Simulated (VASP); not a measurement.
# PbTe, rigid-band doping: which settings are enough?

PbTe, Fm-3m (no. 225), 2 atoms in the cell. PBEsol, rigid bands at a fixed Fermi level; PAW potentials Pb_d, Te (PBE set). VASP 6.6.1.

Wanted: carrier densities within 10 %.

Carrier densities: for Fermi levels at -0.1, 0 and 0.05 eV from the valence top, then at -0.05, 0 and 0.1 eV from the conduction bottom; negative numbers are holes.

POSCAR:
```
TePb
1.0
    0.0000000000      3.2310000000      3.2310000000
    3.2310000000      0.0000000000      3.2310000000
    3.2310000000      3.2310000000      0.0000000000
Pb Te
1 1
Direct
    0.0000000000      0.0000000000      0.0000000000
    0.5000000000      0.5000000000      0.5000000000
```

The series start from k mesh: 17 × 17 × 17; Cutoff ENCUT (eV): 400. Each series keeps the choices made before it, and each single choice may use up half of a tolerance. Times cover all steps of a run.

## k mesh

| k mesh | Carrier densities, largest deviation | Time (s) |
|---|---|---|
| 6 × 6 × 6 | 7743 % | 36 |
| 11 × 11 × 11 | 2446 % | 53 |
| 17 × 17 × 17 | 594 % | 102 |
| 25 × 25 × 25 | 140 % | 185 |
| 38 × 38 × 38 (reference) | 0 % | 436 |

## Cutoff ENCUT (eV)

| Cutoff ENCUT (eV) | Carrier densities, largest deviation | Time (s) |
|---|---|---|
| 300 | 0.63 % | 305 |
| 400 | 0.13 % | 436 |
| 500 | 0.1 % | 747 |
| 700 (reference) | 0 % | 1546 |

## Question

The rows run from the loosest to the tightest. For each series: choose the loosest value from which every tighter one stays within half of the tolerance.

## Answer

- k mesh: 38 × 38 × 38, the tightest run, since the next looser one is off by more than half of the tolerance (convergence isn't shown beyond it)
- Cutoff ENCUT (eV): 300

## All choices together

| Input | Carrier densities, largest deviation | Time (s) |
|---|---|---|
| the mesh of a ground-state run (naive) | 7748 % | 38 |
| chosen settings | 0.63 % | 305 |
| reference settings throughout | 0 % | 1546 |

The chosen settings stay within the tolerance of the reference run, but the reference itself isn't shown to be converged in: k mesh.

Values of the reference run: Carrier densities: -7.95e19, -5.47e18, -1e18, 8.83e17, 4.85e18, 4.95e19 cm^-3.

## The input

INCAR.step1:
```
PREC     = Accurate       # precision mode
ENCUT    = 300            # plane-wave cutoff, eV
EDIFF    = 1E-6           # SCF threshold, eV
ISMEAR   = 0              # smearing method
SIGMA    = 0.02           # smearing width, eV
LASPH    = True           # aspherical terms in the spheres
LREAL    = False          # projectors in reciprocal space
ALGO     = Normal         # electronic algorithm
NELM     = 120            # most SCF steps
LWAVE    = False          # write WAVECAR
LCHARG   = True           # write CHGCAR
NBANDS   = 17             # bands
KPAR     = 2            
GGA      = PS             # functional
```

INCAR.step2, as INCAR.step1 but for:
```
- LWAVE = False
- LCHARG = True
+ LCHARG = False
+ ISTART = 0
+ LWAVE = True
+ ICHARG = 11
```

INCAR.step3:
```
PREC     = Accurate       # precision mode
ENCUT    = 300            # plane-wave cutoff, eV
EDIFF    = 1E-6           # SCF threshold, eV
ISMEAR   = -1             # smearing method
SIGMA    = 0.02585        # smearing width, eV
LASPH    = True           # aspherical terms in the spheres
LREAL    = False          # projectors in reciprocal space
ALGO     = None           # electronic algorithm
NELM     = 1              # most SCF steps
LCHARG   = False          # write CHGCAR
NBANDS   = 17             # bands
GGA      = PS             # functional
ISTART   = 1            
LWAVE    = False          # write WAVECAR
ICHARG   = 11             # starting density
KPAR     = 2            
EFERMI   = 5.3577        
```

INCAR.step4, as INCAR.step3 but for:
```
- EFERMI = 5.3577
+ EFERMI = 5.4577
```

INCAR.step5 to INCAR.step8 change the same tag again: EFERMI = 5.5077, 6.0766, 6.1266, 6.2266.

KPOINTS.step1:
```
k-points
0
Gamma
  6 6 6
```

KPOINTS.step2:
```
Automatic mesh
0
Gamma
  38 38 38
  0 0 0
```

Commands (each step's output is kept before the next begins):
```
cat potpaw_PBE.64/Pb_d/POTCAR potpaw_PBE.64/Te/POTCAR > POTCAR
cp INCAR.step1 INCAR
cp KPOINTS.step1 KPOINTS
mpirun -np 2 vasp_std > vasp.out
cp INCAR.step2 INCAR
cp KPOINTS.step2 KPOINTS
mpirun -np 2 vasp_std > vasp.out
cp INCAR.step3 INCAR
mpirun -np 2 vasp_std > vasp.out
cp INCAR.step4 INCAR
mpirun -np 2 vasp_std > vasp.out
cp INCAR.step5 INCAR
mpirun -np 2 vasp_std > vasp.out
cp INCAR.step6 INCAR
mpirun -np 2 vasp_std > vasp.out
cp INCAR.step7 INCAR
mpirun -np 2 vasp_std > vasp.out
cp INCAR.step8 INCAR
mpirun -np 2 vasp_std > vasp.out
```

The chosen input took VASP 6.6.1 305 s on 2 cores (AMD EPYC 7R43 (Zen 3)), a shared host.

## An input that fails: Fermi levels taken from another run whose energies lie 1 eV higher

It runs to its end, but against the unchanged starting input it is off by 193380 % in the carrier densities.

Changes against the starting input:
```
(step 3)
- EFERMI = 5.3365
+ EFERMI = 6.3365
(step 4)
- EFERMI = 5.4365
+ EFERMI = 6.4365
(step 5)
- EFERMI = 5.4865
+ EFERMI = 6.4865
(step 6)
- EFERMI = 6.1108
+ EFERMI = 7.1108
(step 7)
- EFERMI = 6.1608
+ EFERMI = 7.1608
(step 8)
- EFERMI = 6.2608
+ EFERMI = 7.2608
```
